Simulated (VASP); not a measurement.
# Al2Zn (P-3m1) in VASP: further runs, part 2 of 2

VASP 6.6.1. The steps go on from the part before.

### 3 Single point, PBEsol (17.25 Å³/atom)

File INCAR:

```
ALGO     = Fast           # electronic algorithm
EDIFF    = 1E-6           # SCF threshold, eV
ENCUT    = 520            # plane-wave cutoff, eV
GGA      = PS             # functional
ISIF     = 2              # what is computed and relaxed
ISMEAR   = 0              # smearing method
LASPH    = True           # aspherical terms in the spheres
LCHARG   = False          # write CHGCAR
LREAL    = False          # projectors in reciprocal space
LWAVE    = False          # write WAVECAR
NBANDS   = 16             # bands
NELM     = 80             # most SCF steps
PREC     = Accurate       # precision mode
SIGMA    = 0.15           # smearing width, eV
```

File KPOINTS:

```
k-points
0
Gamma
  18 18 6
```

File POSCAR:

```
Al2Zn
1.0
    2.7206468560      0.0000000000      0.0000000000
   -1.3603234280      2.3561492920      0.0000000000
    0.0000000000      0.0000000000      8.0748798687
Al Zn
2 1
Direct
    0.3333333333      0.6666666667      0.3290843613
    0.6666666667      0.3333333333      0.6709156387
    0.0000000000      0.0000000000      0.0000000000
```

Potentials or basis: VASP PAW PBE potentials, release 64 (Al, Zn).

Launch:

```console
$ cat potpaw_PBE.64/Al/POTCAR potpaw_PBE.64/Zn/POTCAR > POTCAR
$ mpirun -np 1 vasp_std > vasp.out
```

OUTCAR:

```text
EDIFF = 1E-6
   ENCUT = 520
   GGA = PS
   ISIF = 2
   ISMEAR = 0
   LASPH = True
   LREAL = False
   NELM = 80
   PREC = Accurate

 ion  position               nearest neighbor table
   1  0.333  0.667  0.329-   3 3.09   3 3.09   3 3.09   2 3.18   2 3.18   2 3.18
   2  0.667  0.333  0.671-   3 3.09   3 3.09   3 3.09   1 3.18   1 3.18   1 3.18
   3  0.000  0.000  0.000-   1 3.09   2 3.09   1 3.09   2 3.09   2 3.09   1 3.09
[... 654 lines left out ...]

  FORCE on cell =-STRESS in cart. coord.  units (eV):
  Direction    XX          YY          ZZ          XY          YZ          ZX
  --------------------------------------------------------------------------------------
  -------------------------------------------------------------------------------------
  Total       -0.3464418     -0.3464418     -2.7795684      0.0000000      0.0000000      0.0000000
  in kB      -10.7233351    -10.7233351    -86.0353436      0.0000000      0.0000000      0.0000000
  external PRESSURE =     -35.8273380 kB  Pullay stress =       0.0000000 kB

 VOLUME and BASIS-vectors are now :
 -----------------------------------------------------------------------------
  energy-cutoff  :      520.00
  volume of cell :       51.76
      direct lattice vectors                 reciprocal lattice vectors
     2.720646856  0.000000000  0.000000000     0.367559648  0.212210662  0.000000000
    -1.360323428  2.356149292  0.000000000     0.000000000  0.424421323  0.000000000
     0.000000000  0.000000000  8.074879869     0.000000000  0.000000000  0.123840852

 POSITION                                       TOTAL-FORCE (eV/Angst)
 -----------------------------------------------------------------------------------
     -0.00000      1.57077      2.65732        -0.000000      0.000000      0.034107
      1.36032      0.78538      5.41756         0.000000      0.000000     -0.034107
      0.00000      0.00000      0.00000         0.000000     -0.000000      0.000000
 -----------------------------------------------------------------------------------
    total drift:                                0.000000      0.000000     -0.000000

  FREE ENERGIE OF THE ION-ELECTRON SYSTEM (eV)
  ---------------------------------------------------
  free  energy   TOTEN  =        -9.4404576320 eV

  energy  without entropy=       -9.4275232984  energy(sigma->0) =       -9.43399047
```

Run time: 1.8 min. Hardware: 1 thread of Intel Xeon Platinum 8488C (Sapphire Rapids), shared host; peak memory 0.28 GiB.

Results:

| Property | Result |
| --- | --- |
| Free energy | -9.4405 eV |
| Pressure | -3.6 GPa |
| Largest force | 0.034 eV/Å |
| Band gap on the k mesh | zero (bands 9 and 10 overlap by 2.95 eV) |

Forces on the atoms (eV/Å):
```
Al   0.000  0.000  0.034
Al   0.000  0.000 -0.034
Zn   0.000  0.000  0.000
```

Levels at points of the mesh, in eV from the Fermi level:
```csv
k point,band 6,band 7,band 8,band 9,band 10,band 11,band 12,band 13
"(0.00, 0.00, 0.00)",-7.17,-7.04,-7.04,-1.25,-1.01,8.99,9.89,13.48
"(0.50, 0.00, 0.00)",-3.86,-3.84,-2.32,-1.34,-1.27,-0.25,4.42,5.11
"(0.00, 0.00, 0.50)",-7.04,-7.04,-5.44,-4.59,3.60,3.87,13.61,13.61
"(0.50, 0.00, 0.50)",-3.84,-3.48,-2.84,-2.54,0.74,1.24,1.84,2.37
```

Caveat: the stress differs along the axes, from -9 to -1 GPa; the PAW data sets were made with another functional, which shifts forces and pressure a little.

### 4 Single point, PBEsol (17.25 Å³/atom)

File INCAR:

```
SYSTEM = Al2Zn
PREC = Accurate
ENCUT = 520
EDIFF = 1E-6
ISMEAR = 0
SIGMA = 0.15
LREAL = .False.
LASPH = .True.
NELM = 80
ALGO = Fast
ISIF = 2
LWAVE = .False.
LCHARG = .False.
GGA = PS
NBANDS = 16
```

File KPOINTS:

```
Automatic mesh
0
Gamma
  18 18 6
  0 0 0
```

File POSCAR:

```
Al2Zn
1.0
    2.8907811196      0.0000000000      0.0000000000
   -1.4453905598      2.5034898863      0.0000000000
    0.0000000000      0.0000000000      7.1523704067
Al Zn
2 1
Direct
    0.3333333333      0.6666666667      0.3290843613
    0.6666666667      0.3333333333      0.6709156387
    0.0000000000      0.0000000000      0.0000000000
```

Launch:

```console
$ cat potpaw_PBE.64/Al/POTCAR potpaw_PBE.64/Zn/POTCAR > POTCAR
$ mpirun -np 1 vasp_std > vasp.out
```

Wall time 96 s (1 thread of Intel Xeon Platinum 8488C (Sapphire Rapids), shared host); peak memory 0.3 GiB.

The run converged. Its results:

* Free energy: -9.6090 eV
* Pressure: -6.5 GPa
* Largest force: 0.007 eV/Å
* Band gap on the k mesh: zero (bands 9 and 10 overlap by 3.75 eV)

Forces in eV/Å, atoms in the order of the input:
```
Al   0.000  0.000 -0.007
Al   0.000  0.000  0.007
Zn   0.000  0.000  0.000
```

Stress tensor (GPa, compression positive):
```
-6.72  0.00  0.00
 0.00 -6.72  0.00
 0.00  0.00 -6.20
```

Levels at points of the mesh, in eV from the Fermi level:
```csv
k point,band 7,band 8,band 9,band 10,band 11,band 12
"(0.00, 0.00, 0.00)",-7.13,-6.92,0.93,1.45,11.18,11.18
"(0.50, 0.00, 0.00)",-4.33,-2.32,-1.50,-1.31,-0.70,5.99
"(0.00, 0.00, 0.50)",-7.13,-3.92,-3.58,6.95,7.63,11.23
"(0.50, 0.00, 0.50)",-3.99,-3.43,-3.13,1.74,1.93,2.07
```

Caveat: the cell stands under tension; the PAW data sets were made with another functional, which shifts forces and pressure a little.

### 5 Single point, PBEsol (17.25 Å³/atom)

File INCAR:

```
SYSTEM = Al2Zn
  ALGO = Fast
  EDIFF = 1E-7
  ENCUT = 520
  GGA = PS
  ISIF = 2
  ISMEAR = 0
  LASPH = .TRUE.
  LCHARG = .TRUE.
  LELF = .TRUE.
  LREAL = .FALSE.
  LVHAR = .TRUE.
  LWAVE = .FALSE.
  NBANDS = 16
  NELM = 100
  PREC = Accurate
  SIGMA = 0.15
```

File KPOINTS:

```
k-points
0
G
  18 18 6
  0 0 0
```

File POSCAR:

```
Al2Zn
1.0
    3.0100911526      0.0000000000      0.0000000000
   -1.5050455763      2.6068154058      0.0000000000
    0.0000000000      0.0000000000      6.5966147609
Al Zn
2 1
Direct
    0.3333333333      0.6666666667      0.3290843613
    0.6666666667      0.3333333333      0.6709156387
    0.0000000000      0.0000000000      0.0000000000
```

Launch:

```console
$ cat potpaw_PBE.64/Al/POTCAR potpaw_PBE.64/Zn/POTCAR > POTCAR
$ mpirun -np 1 vasp_std > vasp.out
```

Run time: 2 min. Hardware: 1 thread of Intel Xeon Platinum 8488C (Sapphire Rapids), shared host; peak memory 0.29 GiB.

The run converged. Its results:

* Free energy: -9.5909 eV
* Pressure: -5.9 GPa
* Largest force: 0.034 eV/Å
* Band gap on the k mesh: zero (bands 9 and 10 overlap by 5.00 eV)

Forces in eV/Å, atoms in the order of the input:
```
Al   0.000  0.000 -0.034
Al   0.000  0.000  0.034
Zn   0.000  0.000  0.000
```

Stress tensor (GPa, compression positive):
```
-6.40  0.00  0.00
 0.00 -6.40  0.00
 0.00  0.00 -4.98
```

Levels at points of the mesh, in eV from the Fermi level:
```csv
k point,band 6,band 7,band 8,band 9,band 10,band 11,band 12,band 13
"(0.00, 0.00, 0.00)",-7.22,-7.11,-6.58,2.83,3.55,9.48,9.48,9.62
"(0.50, 0.00, 0.00)",-5.01,-4.64,-2.21,-1.50,-1.25,-0.62,4.69,6.21
"(0.00, 0.00, 0.50)",-7.22,-7.22,-3.16,-2.04,9.53,9.54,9.54,10.31
"(0.50, 0.00, 0.50)",-4.39,-4.26,-3.72,-3.50,2.03,2.71,2.94,3.28
```

Caveat: the cell stands under tension; the PAW data sets were made with another functional, which shifts forces and pressure a little.

### 6 Single point, PBEsol (17.25 Å³/atom)

File INCAR:

```
SYSTEM = Al2Zn
PREC = Accurate
ENCUT = 520
EDIFF = 1E-6
ISMEAR = 0
SIGMA = 0.15
LREAL = .FALSE.
LASPH = .TRUE.
NELM = 60
ALGO = Fast
ISIF = 2
LWAVE = .FALSE.
LCHARG = .FALSE.
GGA = PS
NBANDS = 16
```

File KPOINTS:

```
Automatic mesh
0
G
  18 18 6
  0 0 0
```

File POSCAR:

```
Al2Zn
1.0
    2.7762225562      0.0000000000      0.0000000000
   -1.3881112781      2.4042792603      0.0000000000
    0.0000000000      0.0000000000      7.7548224664
Al Zn
2 1
Direct
    0.3333333333      0.6666666667      0.3290843613
    0.6666666667      0.3333333333      0.6709156387
    0.0000000000      0.0000000000      0.0000000000
```

Potentials or basis: VASP PAW PBE potentials, release 64 (Al, Zn).

Launch:

```console
$ cat potpaw_PBE.64/Al/POTCAR potpaw_PBE.64/Zn/POTCAR > POTCAR
$ mpirun -np 1 vasp_std > vasp.out
```

Wall time 2.1 min (1 thread of Intel Xeon Platinum 8488C (Sapphire Rapids), shared host); peak memory 0.3 GiB.

The run converged. Its results:

```
Free energy            : -9.5268 eV
Pressure               : -5.1 GPa
Largest force          : 0.031 eV/Å
Band gap on the k mesh : zero (bands 9 and 10 overlap by 3.10 eV)
```

Forces in eV/Å, atoms in the order of the input:
```
Al   0.000  0.000  0.031
Al   0.000  0.000 -0.031
Zn   0.000  0.000  0.000
```

Stress tensor (GPa, compression positive):
```
-3.03  0.00  0.00
 0.00 -3.03  0.00
 0.00  0.00 -9.33
```

Levels at points of the mesh, in eV from the Fermi level:
| k point | band 5 | band 6 | band 7 | band 8 | band 9 | band 10 | band 11 | band 12 | band 13 | band 14 |
| --- | --- | --- | --- | --- | --- | --- | --- | --- | --- | --- |
| (0.00, 0.00, 0.00) | -7.39 | -7.07 | -7.03 | -7.03 | -0.57 | -0.24 | 10.67 | 11.12 | 12.78 | 12.78 |
| (0.50, 0.00, 0.00) | -6.79 | -4.04 | -3.97 | -2.30 | -1.33 | -1.30 | -0.42 | 4.87 | 5.55 | 5.95 |
| (0.00, 0.00, 0.50) | -7.39 | -7.03 | -7.03 | -4.84 | -4.39 | 4.66 | 5.06 | 12.99 | 12.99 | 13.04 |
| (0.50, 0.00, 0.50) | -6.79 | -3.93 | -3.61 | -3.02 | -2.70 | 1.13 | 1.47 | 1.79 | 2.38 | 7.75 |

Caveat: the stress differs along the axes, from -9 to -3 GPa; the PAW data sets were made with another functional, which shifts forces and pressure a little.

### 7 Single point, PBEsol (18.09 Å³/atom)

This run uses another cell than the first one, of 18.09 Å³/atom.

File INCAR:

```
PREC = Accurate
ENCUT = 520
EDIFF = 1E-6
ISMEAR = 0
SIGMA = 0.15
LREAL = False
LASPH = True
NELM = 60
ALGO = Fast
ISIF = 2
LWAVE = False
LCHARG = True
GGA = PS
LELF = True
LVHAR = True
NBANDS = 16
```

File KPOINTS:

```
Automatic mesh
0
Gamma
  18 18 6
```

File POSCAR:

```
Al2Zn
1.0
    2.8777497688      0.0000000000      0.0000000000
   -1.4388748844      2.4922044055      0.0000000000
    0.0000000000      0.0000000000      7.5653163673
Al Zn
2 1
Direct
    0.3333333333      0.6666666667      0.3290843613
    0.6666666667      0.3333333333      0.6709156387
    0.0000000000      0.0000000000      0.0000000000
```

Launch:

```console
$ cat potpaw_PBE.64/Al/POTCAR potpaw_PBE.64/Zn/POTCAR > POTCAR
$ mpirun -np 1 vasp_std > vasp.out
```

It took 2.1 min on 1 thread of Intel Xeon Platinum 8488C (Sapphire Rapids), shared host; peak memory 0.3 GiB.

It converged, with:

```yaml
Free_energy: -9.4789 eV
Pressure: -8.2 GPa
Largest_force: 0.027 eV/Å
Band_gap_on_the_k_mesh: zero (bands 9 and 10 overlap by 3.40 eV)
```

Forces in eV/Å, atoms in the order of the input:
```
Al   0.000  0.000  0.027
Al   0.000  0.000 -0.027
Zn   0.000  0.000  0.000
```

Stress tensor (GPa, compression positive):
```
-7.40  0.00  0.00
 0.00 -7.40  0.00
 0.00  0.00 -9.89
```

Levels at points of the mesh, in eV from the Fermi level:
```
           k point  band 6  band 7  band 8  band 9  band 10  band 11  band 12  band 13
(0.00, 0.00, 0.00)   -6.98   -6.98   -6.81    0.19     0.54    11.70    11.70    11.71
(0.50, 0.00, 0.00)   -4.17   -4.00   -2.21   -1.31    -1.31    -0.60     5.22     5.94
(0.00, 0.00, 0.50)   -6.98   -6.98   -4.16   -3.96     5.67     6.09    11.74    11.74
(0.50, 0.00, 0.50)   -3.89   -3.70   -3.09   -2.86     1.45     1.62     1.81     2.35
```

Caveat: the cell stands under tension; the PAW data sets were made with another functional, which shifts forces and pressure a little.

### 8 Overview

```tsv
cell	further INCAR settings	gap on the mesh (eV)	pressure (GPa)	largest force (eV/Å)
a = 2.950, b = 2.950, c = 6.869 Å, angles 90.0, 90.0, 120.0°, 3 atoms	ALGO = Fast; EDIFF = 1e-06; NBANDS = 16	none	-6.5	0.01
a = 2.721, b = 2.721, c = 8.075 Å, angles 90.0, 90.0, 120.0°, 3 atoms	ALGO = Fast; EDIFF = 1e-06; NBANDS = 16	none	-3.6	0.03
a = 2.891, b = 2.891, c = 7.152 Å, angles 90.0, 90.0, 120.0°, 3 atoms	ALGO = Fast; EDIFF = 1e-06; NBANDS = 16	none	-6.5	0.01
a = 3.010, b = 3.010, c = 6.597 Å, angles 90.0, 90.0, 120.0°, 3 atoms	ALGO = Fast; EDIFF = 1e-07; NBANDS = 16	none	-5.9	0.03
a = 2.776, b = 2.776, c = 7.755 Å, angles 90.0, 90.0, 120.0°, 3 atoms	ALGO = Fast; EDIFF = 1e-06; NBANDS = 16	none	-5.1	0.03
a = 2.878, b = 2.878, c = 7.565 Å, angles 90.0, 90.0, 120.0°, 3 atoms	ALGO = Fast; EDIFF = 1e-06; NBANDS = 16	none	-8.2	0.03
```

Alike in all rows: task single point; level PBEsol; potentials or basis VASP PAW PBE potentials, release 64 (Al, Zn); no spin polarisation; k mesh 18 × 18 × 6; cutoff (eV) 520; smearing gaussian 0.15 eV.

Caveats: the PAW data sets were made with another functional, which shifts forces and pressure a little; the cell stands under tension (at least some runs); the stress differs along the axes, from -9 to -1 GPa (at least some runs); the stress differs along the axes, from -9 to -3 GPa (at least some runs).

Total energies depend on the potentials used, so only differences within one code and one set of settings carry meaning.
